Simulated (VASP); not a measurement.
# Bi2Pd (I4/mmm) in VASP: further runs

Runs on Bi2Pd. Level: PBE. Tasks: single point.

Everything below comes from runs of VASP 6.6.1. Logs are shortened: lines on timing, memory, paths and dates and some standing lists are left out, and cuts for length are marked.

**1. The crystal as given**

It takes space group I4/mmm (No. 139, tetragonal). The conventional cell has a = 3.362 Å, b = 3.362 Å, c = 12.983 Å, α = 90.00°, β = 90.00°, γ = 90.00°. Around Bi (site symmetry 4mm) lie 4 Pd at 2.97 Å and 4 Bi at 3.36 Å. Around Pd (site symmetry 4/mmm) lie 8 Bi at 2.97 Å and 4 Pd at 3.36 Å.

**2. Single point, PBE**

INCAR reads:

```
SYSTEM = Bi2Pd
  PREC = Accurate
  ENCUT = 520
  EDIFF = 1E-6
  ISMEAR = 0
  SIGMA = 0.1
  LREAL = .FALSE.
  LASPH = .TRUE.
  NELM = 100
  ALGO = Normal
  ISIF = 2
  LWAVE = .FALSE.
  LCHARG = .FALSE.
  GGA = PE
  NBANDS = 27
```

KPOINTS reads:

```
regular mesh
0
G
  6 6 6
  0 0 0
```

POSCAR reads:

```
Bi2Pd
1.0
   -1.6810000000      1.6810000000      6.4915000000
    1.6810000000     -1.6810000000      6.4915000000
    1.6810000000      1.6810000000     -6.4915000000
Bi Pd
2 1
Direct
    0.3630000000      0.3630000000      0.0000000000
    0.6370000000      0.6370000000      0.0000000000
    0.0000000000      0.0000000000      0.0000000000
```

Potentials or basis: VASP PAW PBE potentials, release 64 (Bi_d, Pd).

The run is started by

```console
cat potpaw_PBE.64/Bi_d/POTCAR potpaw_PBE.64/Pd/POTCAR > POTCAR
mpirun -np 1 vasp_std > vasp.out
```

OUTCAR:

```text
SYSTEM = Bi2Pd
   PREC = Accurate
   ENCUT = 520
   EDIFF = 1E-6
   ISMEAR = 0
   LREAL = .FALSE.
   LASPH = .TRUE.
   NELM = 100
   ISIF = 2
   GGA = PE

 ion  position               nearest neighbor table
   1  0.363  0.363  0.000-   3 2.97   3 2.97   3 2.97   3 2.97   2 3.56   2 3.78   2 3.78   2 3.78
                             2 3.78
   2  0.637  0.637  0.000-   3 2.97   3 2.97   3 2.97   3 2.97   1 3.56   1 3.78   1 3.78   1 3.78
                             1 3.78
   3  0.000  0.000  0.000-   2 2.97   2 2.97   2 2.97   1 2.97   2 2.97   1 2.97   1 2.97   1 2.97

  LATTYP: Found a body centered tetragonal cell.
 ALAT       =     3.3620000000
 C/A-ratio  =     3.8616894706

  Lattice vectors:

 A1 = (  -1.6810000000,   1.6810000000,   6.4915000000)
 A2 = (   1.6810000000,  -1.6810000000,   6.4915000000)
 A3 = (   1.6810000000,   1.6810000000,  -6.4915000000)

Analysis of symmetry for initial positions (statically):
=====================================================================
 Subroutine PRICEL returns:
 Original cell was already a primitive cell.

 Routine SETGRP: Setting up the symmetry group for a
 body centered tetragonal supercell.

 Subroutine GETGRP returns: Found 16 space group operations
 (whereof 16 operations were pure point group operations)
 out of a pool of 16 trial point group operations.

The static configuration has the point symmetry D_4h.

Analysis of symmetry for dynamics (positions and initial velocities):
=====================================================================
 Subroutine PRICEL returns:
 Original cell was already a primitive cell.

 Routine SETGRP: Setting up the symmetry group for a
 body centered tetragonal supercell.

 Subroutine GETGRP returns: Found 16 space group operations
 (whereof 16 operations were pure point group operations)
 out of a pool of 16 trial point group operations.

The dynamic configuration has the point symmetry D_4h.

 Subroutine INISYM returns: Found 16 space group operations
 (whereof 16 operations are pure point group operations),
 and found     1 'primitive' translations

----------------------------------------------------------------------------------------

                                     Primitive cell

  volume of cell :      73.3737

  direct lattice vectors                    reciprocal lattice vectors
    -1.681000000  1.681000000  6.491500000     0.000000000  0.297441999  0.077023800
     1.681000000 -1.681000000  6.491500000     0.297441999  0.000000000  0.077023800
[... 81 lines left out ...]
   ISPIN  =      1    spin polarized calculation?
   LNONCOLLINEAR =      F non collinear calculations
   LSORBIT =      F    spin-orbit coupling
   LASPH  =      T    aspherical Exc in radial PAW
   ENCUT  =  520.0 eV  38.22 Ry    6.18 a.u.  12.85 12.85 12.85*2*pi/ulx,y,z
   NELM   =    100;   NELMIN=  2; NELMDL= -5     # of ELM steps
   EDIFF  = 0.1E-05   stopping-criterion for ELM
[... 8 lines left out ...]
   TEBEG  =    0.0;   TEEND  =   0.0 temperature during run
   PSTRESS=    0.0 pullay stress
   NELECT =      40.0000    total number of electrons
   NUPDOWN=      -1.0000    fix difference up-down
   EMIN   =  10.00;   EMAX   =-10.00  energy-range for DOS
   EFERMI =   0.00;   METHOD = LEGACY
   ISMEAR =     0;   SIGMA  =   0.10  broadening in eV -4-tet -1-fermi 0-gaus
   EFERMI_NEDOS =   21; number of points for ismear=-14 and -15
   IALGO  =     38    algorithm
   IMIX   =      4    mixing-type and parameters
     AMIX     =   0.40;   BMIX     =  1.00
     AMIX_MAG =   1.60;   BMIX_MAG =  1.00
  volume/ion in A,a.u.               =      24.46       165.05
  Fermi-wavevector in a.u.,A,eV,Ry     =   1.337359  2.527242 24.334415  1.788529
  Thomas-Fermi vector in A             =   2.465914
   LORBIT       =      0    0 simple, 1 ext, 2 COOP (PROOUT), +10 PAW based schemes
   GGA     = PE    functional components
   LHFCALC =     F    Hartree Fock is set to
   AEXX    =    0.0000 exact exchange contribution
   IVDW    =     0    specifies the selected vdW correction
   LEPSILON=     F    determine dielectric tensor
   LRPA    =     F    only Hartree local field effects (RPA)
 non-spin polarized calculation
 Gauss-broadening in eV      SIGMA  =   0.10
  energy-cutoff  :      520.00
  volume of cell :       73.37
 maximum number of plane-waves:      1990
 NGX is ok and might be reduce to    54
   NGX = 25   NGY = 25   NGZ = 25

 number of electron      39.9999998 magnetization

 Free energy of the ion-electron system (eV)
  ---------------------------------------------------
  ext. energy  EPLUGINS =         0.00000000
  ---------------------------------------------------
  free energy    TOTEN  =       -13.59901280 eV

  energy without entropy =      -13.59223704  energy(sigma->0) =      -13.59562492

 E-fermi :   9.2590     XC(G=0): -11.0743

 val. band max:        9.2096641078   @ k =   0.3333   0.3333   0.1667
 cond. band min:       9.2611663571   @ k =  -0.1667   0.1667   0.0000
 fundamental gap:      0.0515022494
 Fermi energy:         9.2590026173

 k-point     1 :       0.0000    0.0000    0.0000
  band No.  band energies     occupation
      1     -14.1378      2.00000
      2     -14.1286      2.00000
      3     -14.0575      2.00000
      4     -14.0031      2.00000
      5     -13.9447      2.00000
      6     -13.9447      2.00000
[... 709 lines left out ...]
     26      16.9971      0.00000
     27      18.7944      0.00000

 [... further k-points ...]

------------------------ aborting loop because EDIFF is reached ----------------------------------------

  FORCE on cell =-STRESS in cart. coord.  units (eV):
  Direction    XX          YY          ZZ          XY          YZ          ZX
  --------------------------------------------------------------------------------------
  -------------------------------------------------------------------------------------
  Total        1.3638820      1.3638820      0.9910538      0.0000000      0.0000000     -0.0000000
  in kB       29.7815234     29.7815234     21.6405013      0.0000000      0.0000000     -0.0000000
  external PRESSURE =      27.0678493 kB  Pullay stress =       0.0000000 kB

 VOLUME and BASIS-vectors are now :
 -----------------------------------------------------------------------------
  energy-cutoff  :      520.00
  volume of cell :       73.37
      direct lattice vectors                 reciprocal lattice vectors
    -1.681000000  1.681000000  6.491500000     0.000000000  0.297441999  0.077023800
     1.681000000 -1.681000000  6.491500000     0.297441999  0.000000000  0.077023800
     1.681000000  1.681000000 -6.491500000     0.297441999  0.297441999  0.000000000

 POSITION                                       TOTAL-FORCE (eV/Angst)
 -----------------------------------------------------------------------------------
      0.00000      0.00000      4.71283         0.000000      0.000000     -0.270336
      0.00000      0.00000      8.27017        -0.000000     -0.000000      0.270336
      0.00000      0.00000      0.00000         0.000000      0.000000     -0.000000
 -----------------------------------------------------------------------------------
    total drift:                                0.000000      0.000000     -0.000000

  FREE ENERGIE OF THE ION-ELECTRON SYSTEM (eV)
  ---------------------------------------------------
  free  energy   TOTEN  =       -13.5990128024 eV

  energy  without entropy=      -13.5922370407  energy(sigma->0) =      -13.59562492
```

OSZICAR:

```text
N       E                     dE             d eps       ncg     rms          rms(c)
DAV:   1     0.416389410541E+03    0.41639E+03   -0.20657E+04  1623   0.182E+03
DAV:   2     0.237584199407E+02   -0.39263E+03   -0.38340E+03  1623   0.477E+02
DAV:   3    -0.124344390605E+02   -0.36193E+02   -0.35652E+02  1860   0.156E+02
DAV:   4    -0.137058715254E+02   -0.12714E+01   -0.12654E+01  1907   0.298E+01
DAV:   5    -0.137674727477E+02   -0.61601E-01   -0.61593E-01  2206   0.619E+00    0.410E+00
DAV:   6    -0.136302488979E+02    0.13722E+00   -0.17517E-01  1919   0.342E+00    0.232E+00
DAV:   7    -0.136019626881E+02    0.28286E-01   -0.14089E-01  1934   0.285E+00    0.688E-01
DAV:   8    -0.135995156385E+02    0.24470E-02   -0.15985E-02  1793   0.844E-01    0.284E-01
DAV:   9    -0.135990039905E+02    0.51165E-03   -0.37661E-03  2024   0.588E-01    0.502E-02
DAV:  10    -0.135990106749E+02   -0.66844E-05   -0.31937E-04  1736   0.111E-01    0.280E-02
DAV:  11    -0.135990136025E+02   -0.29276E-05   -0.49608E-05  2330   0.524E-02    0.502E-03
DAV:  12    -0.135990128024E+02    0.80011E-06   -0.31314E-06  1400   0.160E-02
   1 F= -.13599013E+02 E0= -.13595625E+02  d E =-.677576E-02
```

stdout:

```text
POSCAR found type information on POSCAR BiPd
 POSCAR found :  2 types and       3 ions
 scaLAPACK will be used
 LDA part: xc-table for (Slater+PW92), standard interpolation
 POSCAR, INCAR and KPOINTS ok, starting setup
 FFT: planning ... GRIDC
 FFT: planning ... GRID_SOFT
 FFT: planning ... GRID
 WAVECAR not read
 entering main loop
```

Run time: 1.8 min. Hardware: 1 thread of Intel Xeon Platinum 8559C (Emerald Rapids), shared host; peak memory 0.38 GiB.

What came out:

| Item | Value |
| --- | --- |
| Free energy | -13.5990 eV |
| Pressure | 2.7 GPa |
| Largest force | 0.270 eV/Å |
| Band gap on the k mesh | none (metal or under the smearing width) |

Forces on the atoms (eV/Å):
```
Bi   0.000  0.000 -0.270
Bi   0.000  0.000  0.270
Pd   0.000  0.000  0.000
```

Stress tensor (GPa, compression positive):
```
2.98 0.00 0.00
0.00 2.98 0.00
0.00 0.00 2.16
```

Levels at points of the mesh, in eV from the Fermi level:
```csv
k point,band 17,band 18,band 19,band 20,band 21,band 22,band 23,band 24
"(0.00, 0.00, 0.00)",-2.90,-2.65,1.59,2.39,2.39,3.06,3.06,4.50
"(0.50, 0.00, 0.00)",-3.28,-2.89,-2.29,-1.85,0.93,4.37,4.46,4.75
"(0.50, 0.50, 0.00)",-3.29,-2.95,-2.03,-1.07,0.35,0.92,0.99,2.05
"(0.50, 0.50, 0.50)",-2.89,-2.65,-1.77,1.45,1.45,4.59,4.59,5.92
```

Caveat: the k mesh is coarse (spacing up to 0.44 Å⁻¹), so the values aren't converged; spin-orbit coupling is left out, which moves the levels of the heavy elements.

**3. Single point, PBE**

INCAR reads:

```
PREC = Accurate
ENCUT = 520
EDIFF = 1E-7
ISMEAR = 0
SIGMA = 0.1
LREAL = F
LASPH = T
NELM = 100
ALGO = Fast
ISIF = 2
LWAVE = F
LCHARG = F
GGA = PE
NBANDS = 27
```

KPOINTS reads:

```
regular mesh
0
Gamma
  6 6 6
```

POSCAR reads:

```
Bi2Pd
1.0
   -1.6810000000      1.6810000000      6.4915000000
    1.6810000000     -1.6810000000      6.4915000000
    1.6810000000      1.6810000000     -6.4915000000
Bi Pd
2 1
Direct
    0.9760000000      1.2850000000      0.9130000000
    1.2500000000      1.5590000000      0.9130000000
    0.6130000000      0.9220000000      0.9130000000
```

Potentials or basis: VASP PAW PBE potentials, release 64 (Bi_d, Pd).

The run is started by

```console
cat potpaw_PBE.64/Bi_d/POTCAR potpaw_PBE.64/Pd/POTCAR > POTCAR
mpirun -np 1 vasp_std > vasp.out
```

It took 2.7 min on 1 thread of Intel Xeon Platinum 8559C (Emerald Rapids), shared host; peak memory 0.4 GiB.

It converged, with:

```yaml
Free_energy: -13.5990 eV
Pressure: 2.7 GPa
Largest_force: 0.270 eV/Å
Band_gap_on_the_k_mesh: none (metal or under the smearing width)
```

Forces on the atoms (eV/Å):
```
Bi   0.000  0.000 -0.270
Bi   0.000  0.000  0.270
Pd   0.000  0.000  0.000
```

Stress tensor (GPa, compression positive):
```
2.99 0.00 0.00
0.00 2.99 0.00
0.00 0.00 2.17
```

Levels at points of the mesh, in eV from the Fermi level:
| k point | band 18 | band 19 | band 20 | band 21 | band 22 | band 23 |
| --- | --- | --- | --- | --- | --- | --- |
| (0.00, 0.00, 0.00) | -2.65 | 1.59 | 2.39 | 2.39 | 3.06 | 3.06 |
| (0.50, 0.00, 0.00) | -2.89 | -2.29 | -1.85 | 0.93 | 4.37 | 4.46 |
| (0.50, 0.50, 0.00) | -2.95 | -2.03 | -1.07 | 0.35 | 0.92 | 0.99 |
| (0.50, 0.50, 0.50) | -2.65 | -1.77 | 1.45 | 1.45 | 4.59 | 4.59 |

Caveat: the k mesh is coarse (spacing up to 0.44 Å⁻¹), so the values aren't converged; spin-orbit coupling is left out, which moves the levels of the heavy elements.

**4. Single point, PBE**

INCAR reads:

```
SYSTEM = Bi2Pd
PREC = Accurate
ENCUT = 520
EDIFF = 1E-6
ISMEAR = 1
SIGMA = 0.0064
LREAL = .False.
LASPH = .True.
NELM = 100
ALGO = Normal
ISIF = 2
LWAVE = .False.
LCHARG = .False.
GGA = PE
NBANDS = 27
```

KPOINTS reads:

```
Automatic mesh
0
Gamma
  6 6 6
  0 0 0
```

POSCAR reads:

```
Bi2Pd
1.0
   -1.6810000000      1.6810000000      6.4915000000
    1.6810000000     -1.6810000000      6.4915000000
    1.6810000000      1.6810000000     -6.4915000000
Bi Pd
2 1
Direct
    0.3630000000      0.3630000000      0.0000000000
    0.6370000000      0.6370000000      0.0000000000
    0.0000000000      0.0000000000      0.0000000000
```

The run is started by

```console
cat potpaw_PBE.64/Bi_d/POTCAR potpaw_PBE.64/Pd/POTCAR > POTCAR
mpirun -np 1 vasp_std > vasp.out
```

It took 82 s on 1 thread of Intel Xeon Platinum 8559C (Emerald Rapids), shared host; peak memory 0.38 GiB.

It converged, with:

```yaml
Free_energy: -13.5955 eV
Pressure: 2.8 GPa
Largest_force: 0.259 eV/Å
Band_gap_on_the_k_mesh: none (metal or under the smearing width)
```

Forces in eV/Å, atoms in the order of the input:
```
Bi   0.000  0.000 -0.259
Bi   0.000  0.000  0.259
Pd   0.000  0.000  0.000
```

Stress tensor (GPa, compression positive):
```
3.07 0.00 0.00
0.00 3.07 0.00
0.00 0.00 2.13
```

Levels at points of the mesh, in eV from the Fermi level:
```tsv
k point	band 18	band 19	band 20	band 21	band 22	band 23
(0.00, 0.00, 0.00)	-2.72	1.51	2.32	2.32	2.99	2.99
(0.50, 0.00, 0.00)	-2.96	-2.37	-1.92	0.86	4.30	4.38
(0.50, 0.50, 0.00)	-3.02	-2.10	-1.14	0.28	0.85	0.92
(0.50, 0.50, 0.50)	-2.72	-1.84	1.38	1.38	4.52	4.52
```

Caveat: the k mesh is coarse (spacing up to 0.44 Å⁻¹), so the values aren't converged; spin-orbit coupling is left out, which moves the levels of the heavy elements.
